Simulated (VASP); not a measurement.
# Mo5Os2 (a cell with a defect) in VASP: a series of runs

One crystal, Mo5Os2 (a cell with a defect), is run at these levels: PBE; tasks: single point.

Program: VASP 6.6.1. These are calculated values, not measurements. Logs are shortened: lines on timing, memory, paths and dates and some standing lists are left out, and cuts for length are marked.

### Step 1. The crystal as given

The cell holds a defect, 7 atoms: a = 4.924 Å, b = 4.924 Å, c = 4.924 Å, α = 90.00°, β = 90.00°, γ = 90.00°.

### Step 2. Single point, PBE

INCAR

```
PREC = Accurate ; ENCUT = 520
EDIFF = 1E-7 ; ISMEAR = 1
SIGMA = 0.15 ; LREAL = F
LASPH = T ; NELM = 80
ALGO = Normal ; ISIF = 2
LWAVE = F ; LCHARG = F
GGA = PE ; NBANDS = 52
```

KPOINTS

```
Automatic mesh
0
Gamma
  3 3 3
```

POSCAR

```
Mo5Os2
1.0
    4.9244980000      0.0000000000      0.0000000000
    0.0000000000      4.9244980000      0.0000000000
    0.0000000000      0.0000000000      4.9244980000
Os Mo
2 5
Direct
   -0.0008955228      0.0009070975      0.0494864654
    0.5525456605      0.4956708278      0.4960324890
    0.1208555674     -0.2516414871      0.6177421536
    0.5059002968      0.7482740373      0.0028179522
    0.7125087674      0.0111599192      0.5018194748
    0.4836681830      0.2482762710     -0.0194040083
    0.0049182678      0.4854194275      0.2094603348
```

Potentials or basis: VASP PAW PBE potentials, release 64 (Os, Mo_sv).

Started as:

```sh
> cat potpaw_PBE.64/Os/POTCAR potpaw_PBE.64/Mo_sv/POTCAR > POTCAR
> mpirun -np 1 vasp_std > vasp.out
```

OUTCAR:

```text
PREC = Accurate
   ENCUT = 520
   EDIFF = 1E-7
   ISMEAR = 1
   LREAL = F
   LASPH = T
   NELM = 80
   ISIF = 2
   GGA = PE

 ion  position               nearest neighbor table
   1  0.999  0.001  0.049-   7 2.51   3 2.54   5 2.64   7 2.66   6 2.70   4 2.74   4 2.80   6 2.84
                             5 3.04   3 3.12
   2  0.553  0.496  0.496-   5 2.51   3 2.54   7 2.64   5 2.66   6 2.70   4 2.74   4 2.80   6 2.84
                             7 3.04   3 3.12
   3  0.121  0.748  0.618-   5 2.46   7 2.46   1 2.54   2 2.54   4 2.68   1 3.12   2 3.12   5 3.24
                             7 3.24
   4  0.506  0.748  0.003-   6 2.47   6 2.47   3 2.68   2 2.74   1 2.74   2 2.80   1 2.80   5 2.96
                             7 2.96   7 2.97   5 2.97
   5  0.713  0.011  0.502-   3 2.46   2 2.51   1 2.64   2 2.66   6 2.86   4 2.96   4 2.97   6 3.04
                             1 3.04   7 3.10   3 3.24   7 3.29
   6  0.484  0.248  0.981-   4 2.47   4 2.47   1 2.70   2 2.70   1 2.84   2 2.84   7 2.86   5 2.86
                             5 3.04   7 3.04
   7  0.005  0.485  0.209-   3 2.46   1 2.51   2 2.64   1 2.66   6 2.86   4 2.96   4 2.97   6 3.04
                             2 3.04   5 3.10   3 3.24   5 3.29

  LATTYP: Found a simple cubic cell.
 ALAT       =     4.9244980000

  Lattice vectors:

 A1 = (   4.9244980000,   0.0000000000,   0.0000000000)
 A2 = (   0.0000000000,   4.9244980000,   0.0000000000)
 A3 = (   0.0000000000,   0.0000000000,   4.9244980000)

Analysis of symmetry for initial positions (statically):
=====================================================================
 Subroutine PRICEL returns:
 Original cell was already a primitive cell.

 Routine SETGRP: Setting up the symmetry group for a
 simple cubic supercell.

 Subroutine GETGRP returns: Found  1 space group operations
 (whereof  1 operations were pure point group operations)
 out of a pool of 48 trial point group operations.

The static configuration has the point symmetry C_1 .

Analysis of symmetry for dynamics (positions and initial velocities):
=====================================================================
 Subroutine PRICEL returns:
 Original cell was already a primitive cell.

 Routine SETGRP: Setting up the symmetry group for a
 simple cubic supercell.

 Subroutine GETGRP returns: Found  1 space group operations
 (whereof  1 operations were pure point group operations)
 out of a pool of 48 trial point group operations.

The dynamic configuration has the point symmetry C_1 .

 Subroutine INISYM returns: Found  1 space group operations
 (whereof  1 operations are pure point group operations),
[... 101 lines left out ...]
   ISIF   =      2    stress and relaxation
   ISYM   =      2    0-nonsym 1-usesym 2-fastsym
   POTIM  = 0.5000    time-step for ionic-motion
   TEBEG  =    0.0;   TEEND  =   0.0 temperature during run
   PSTRESS=    0.0 pullay stress
   NELECT =      86.0000    total number of electrons
   NUPDOWN=      -1.0000    fix difference up-down
   EMIN   =  10.00;   EMAX   =-10.00  energy-range for DOS
   EFERMI =   0.00;   METHOD = LEGACY
   ISMEAR =     1;   SIGMA  =   0.15  broadening in eV -4-tet -1-fermi 0-gaus
   EFERMI_NEDOS =   21; number of points for ismear=-14 and -15
   IALGO  =     38    algorithm
   IMIX   =      4    mixing-type and parameters
     AMIX     =   0.40;   BMIX     =  1.00
     AMIX_MAG =   1.60;   BMIX_MAG =  1.00
  volume/ion in A,a.u.               =      17.06       115.13
  Fermi-wavevector in a.u.,A,eV,Ry     =   1.467390  2.772966 29.296536  2.153235
  Thomas-Fermi vector in A             =   2.583014
   LORBIT       =      0    0 simple, 1 ext, 2 COOP (PROOUT), +10 PAW based schemes
   GGA     = PE    functional components
   LHFCALC =     F    Hartree Fock is set to
   AEXX    =    0.0000 exact exchange contribution
   IVDW    =     0    specifies the selected vdW correction
   LEPSILON=     F    determine dielectric tensor
   LRPA    =     F    only Hartree local field effects (RPA)
 non-spin polarized calculation
 Methfessel and Paxton  Order N= 1 SIGMA  =   0.15
  energy-cutoff  :      520.00
  volume of cell :      119.42
 maximum number of plane-waves:      3235
 NGX is ok and might be reduce to    40
   NGX = 19   NGY = 19   NGZ = 19

 number of electron      86.0000001 magnetization

 Free energy of the ion-electron system (eV)
  ---------------------------------------------------
  ext. energy  EPLUGINS =         0.00000000
  ---------------------------------------------------
  free energy    TOTEN  =       -72.71092801 eV

  energy without entropy =      -72.70705172  energy(sigma->0) =      -72.70963591

 E-fermi :   9.8508     XC(G=0): -12.7161

 val. band max:        9.8480829454   @ k =   0.0000  -0.3333   0.3333
 cond. band min:       9.8527240135   @ k =  -0.3333   0.0000   0.3333
 fundamental gap:      0.0046410681
 Fermi energy:         9.8508232279

 k-point     1 :       0.0000    0.0000    0.0000
  band No.  band energies     occupation
      1     -51.2572      2.00000
      2     -51.1591      2.00000
      3     -51.0567      2.00000
      4     -50.9616      2.00000
      5     -50.8418      2.00000
      6     -26.2710      2.00000
[... 759 lines left out ...]
     51      11.9567     -0.00000
     52      12.1106     -0.00000

------------------------ aborting loop because EDIFF is reached ----------------------------------------

  FORCE on cell =-STRESS in cart. coord.  units (eV):
  Direction    XX          YY          ZZ          XY          YZ          ZX
  --------------------------------------------------------------------------------------
  -------------------------------------------------------------------------------------
  Total       -0.7711275      9.3706513     -0.7716055     -3.3388576      3.3366224     -0.6970039
  in kB      -10.3454861    125.7171311    -10.3518982    -44.7942818     44.7642944     -9.3510397
  external PRESSURE =      35.0065823 kB  Pullay stress =       0.0000000 kB

 VOLUME and BASIS-vectors are now :
 -----------------------------------------------------------------------------
  energy-cutoff  :      520.00
  volume of cell :      119.42
      direct lattice vectors                 reciprocal lattice vectors
     4.924498000  0.000000000  0.000000000     0.203066384  0.000000000  0.000000000
     0.000000000  4.924498000  0.000000000     0.000000000  0.203066384  0.000000000
     0.000000000  0.000000000  4.924498000     0.000000000  0.000000000  0.203066384

 POSITION                                       TOTAL-FORCE (eV/Angst)
 -----------------------------------------------------------------------------------
      4.92009      0.00447      0.24370        -0.003281      0.049870      0.027115
      2.72101      2.44093      2.44271         0.027828     -0.050209     -0.003194
      0.59515      3.68529      3.04207         0.009639      0.000027      0.009369
      2.49130      3.68487      0.01388        -0.015466      0.000131     -0.015129
      3.50875      0.05496      2.47121        -0.017512      0.046097      0.008470
      2.38182      1.22264      4.82894        -0.009595      0.000109     -0.009674
      0.02422      2.39045      1.03149         0.008387     -0.046024     -0.016957
 -----------------------------------------------------------------------------------
    total drift:                                0.000029     -0.000048      0.000155

  FREE ENERGIE OF THE ION-ELECTRON SYSTEM (eV)
  ---------------------------------------------------
  free  energy   TOTEN  =       -72.7109280102 eV

  energy  without entropy=      -72.7070517202  energy(sigma->0) =      -72.70963591
```

stdout:

```text
POSCAR found type information on POSCAR OsMo
 POSCAR found :  2 types and       7 ions
 scaLAPACK will be used
 LDA part: xc-table for (Slater+PW92), standard interpolation
 POSCAR, INCAR and KPOINTS ok, starting setup
 FFT: planning ... GRIDC
 FFT: planning ... GRID_SOFT
 FFT: planning ... GRID
 WAVECAR not read
 entering main loop
```

It took 1.8 min on 1 thread of Intel Xeon Platinum 8488C (Sapphire Rapids), shared host; peak memory 0.26 GiB.

Results:

* Free energy: -72.7109 eV
* Pressure: 3.5 GPa
* Largest force: 0.057 eV/Å
* Band gap on the k mesh: none (metal or under the smearing width)

Forces in eV/Å, atoms in the order of the input:
```
Os  -0.003  0.050  0.027
Os   0.028 -0.050 -0.003
Mo   0.010  0.000  0.009
Mo  -0.015  0.000 -0.015
Mo  -0.018  0.046  0.008
Mo  -0.010  0.000 -0.010
Mo   0.008 -0.046 -0.017
```

Levels at points of the mesh, in eV from the Fermi level:
```
           k point  band 40  band 41  band 42  band 43  band 44  band 45  band 46  band 47
(0.00, 0.00, 0.00)    -1.13    -1.01    -0.61    -0.38    -0.02     0.01     0.40     0.50
```

Caveat: the k mesh is coarse (spacing up to 0.43 Å⁻¹), so the values aren't converged.

### Step 3. Single point, PBE

INCAR

```
PREC = Accurate
ENCUT = 520
EDIFF = 1E-7
ISMEAR = 1
SIGMA = 0.15
LREAL = F
LASPH = T
NELM = 60
ALGO = Normal
ISIF = 2
LWAVE = F
LCHARG = T
GGA = PE
LELF = T
LVHAR = T
NBANDS = 52
```

KPOINTS is that of step 2.

POSCAR

```
Mo5Os2
1.0
    4.9244980000      0.0000000000      0.0000000000
    0.0000000000      4.9244980000      0.0000000000
    0.0000000000      0.0000000000      4.9244980000
Os Mo
2 5
Direct
    0.0004562902      0.0112634831      0.0250098589
    0.5239600057      0.4957638322      0.4929743093
    0.0607257836     -0.3745364502      0.6908450364
    0.5038464834      0.7466813876      0.0057646485
    0.7267916445      0.0065121359      0.5071359558
    0.4899494324      0.2419332894     -0.0175546827
    0.0072594201      0.4860274083      0.2155846139
```

Potentials or basis: VASP PAW PBE potentials, release 64 (Os, Mo_sv).

Started as:

```sh
> cat potpaw_PBE.64/Os/POTCAR potpaw_PBE.64/Mo_sv/POTCAR > POTCAR
> mpirun -np 1 vasp_std > vasp.out
```

Wall time 1.9 min (1 thread of Intel Xeon Platinum 8488C (Sapphire Rapids), shared host); peak memory 0.26 GiB.

It converged, with:

- Free energy: -73.4783 eV
- Pressure: 0.9 GPa
- Largest force: 2.290 eV/Å
- Band gap on the k mesh: none (metal or under the smearing width)

Forces in eV/Å, atoms in the order of the input:
```
Os   0.171  0.512 -0.554
Os  -0.298  0.337 -0.180
Mo  -0.850 -1.811  1.113
Mo   0.129  0.238 -0.093
Mo   0.376  0.212 -0.092
Mo   0.281  0.210 -0.126
Mo   0.192  0.303 -0.069
```

Stress tensor (GPa, compression positive):
```
-3.58 -2.39 -0.25
-2.39  5.57  4.52
-0.25  4.52  0.73
```

Levels at points of the mesh, in eV from the Fermi level:
```tsv
k point	band 40	band 41	band 42	band 43	band 44	band 45	band 46	band 47
(0.00, 0.00, 0.00)	-1.15	-1.08	-0.95	-0.63	-0.58	0.39	0.79	0.87
```

Caveat: the k mesh is coarse (spacing up to 0.43 Å⁻¹), so the values aren't converged.

### Step 4. Single point, PBE

INCAR

```
ALGO     = Normal         # electronic algorithm
EDIFF    = 1E-7           # SCF threshold, eV
ENCUT    = 520            # plane-wave cutoff, eV
GGA      = PE             # functional
ISIF     = 2              # what is computed and relaxed
ISMEAR   = 1              # smearing method
LASPH    = True           # aspherical terms in the spheres
LCHARG   = False          # write CHGCAR
LREAL    = False          # projectors in reciprocal space
LWAVE    = False          # write WAVECAR
NBANDS   = 52             # bands
NELM     = 80             # most SCF steps
PREC     = Accurate       # precision mode
SIGMA    = 0.15           # smearing width, eV
```

KPOINTS

```
k-points
0
Gamma
  3 3 3
```

POSCAR

```
Mo5Os2
1.0
    4.9244980000      0.0000000000      0.0000000000
    0.0000000000      4.9244980000      0.0000000000
    0.0000000000      0.0000000000      4.9244980000
Os Mo
2 5
Direct
    0.0020121848     -0.0015374156     -0.0026516408
    0.4969866979      0.4984599445      0.4973840988
    0.0084621823     -0.5015398524      0.7452457083
    0.4905044128      0.7506107221     -0.0026286943
    0.7494958877     -0.0015485842      0.4973288648
    0.4905174091      0.2463197264     -0.0026270698
    0.0084979220      0.4984589292      0.2495133514
```

Started as:

```sh
> cat potpaw_PBE.64/Os/POTCAR potpaw_PBE.64/Mo_sv/POTCAR > POTCAR
> mpirun -np 1 vasp_std > vasp.out
```

It took 1.9 min on 1 thread of Intel Xeon Platinum 8488C (Sapphire Rapids), shared host; peak memory 0.27 GiB.

The run converged. Its results:

```yaml
Free_energy: -74.9639 eV
Pressure: -4.1 GPa
Largest_force: 0.026 eV/Å
Band_gap_on_the_k_mesh: none (metal or under the smearing width)
```

Forces in eV/Å, atoms in the order of the input:
```
Os  -0.015  0.000  0.000
Os   0.015  0.000  0.000
Mo   0.021  0.000  0.013
Mo  -0.020 -0.015  0.000
Mo   0.000  0.000  0.000
Mo  -0.021  0.015  0.000
Mo   0.020  0.000 -0.014
```

Stress tensor (GPa, compression positive):
```
-9.47  0.00  0.00
 0.00 -1.36  0.00
 0.00  0.00 -1.36
```

Levels at points of the mesh, in eV from the Fermi level:
| k point | band 40 | band 41 | band 42 | band 43 | band 44 | band 45 | band 46 | band 47 |
| --- | --- | --- | --- | --- | --- | --- | --- | --- |
| (0.00, 0.00, 0.00) | -1.20 | -1.20 | -1.01 | -0.65 | -0.65 | 1.14 | 1.21 | 1.24 |

Caveat: the k mesh is coarse (spacing up to 0.43 Å⁻¹), so the values aren't converged. The run has no spin-orbit coupling, so splittings on Os are missing.

### Step 5. Overview

| cell | gap on the mesh (eV) | pressure (GPa) | largest force (eV/Å) |
| --- | --- | --- | --- |
| C2, 17.06 Å³/atom | none | 3.5 | 0.06 |
| P1, 17.06 Å³/atom | none | 0.9 | 2.29 |
| P-4m2, 17.06 Å³/atom | none | -4.1 | 0.03 |

Alike in all rows: task single point; level PBE; potentials or basis VASP PAW PBE potentials, release 64 (Os, Mo_sv); no spin polarisation; k mesh 3 × 3 × 3; cutoff (eV) 520; smearing methfessel-paxton 0.15 eV; the mesh is coarse, so values aren't converged.

Caveats: all runs use coarse meshes.

Total energies depend on the potentials used, so only differences within one code and one set of settings carry meaning.
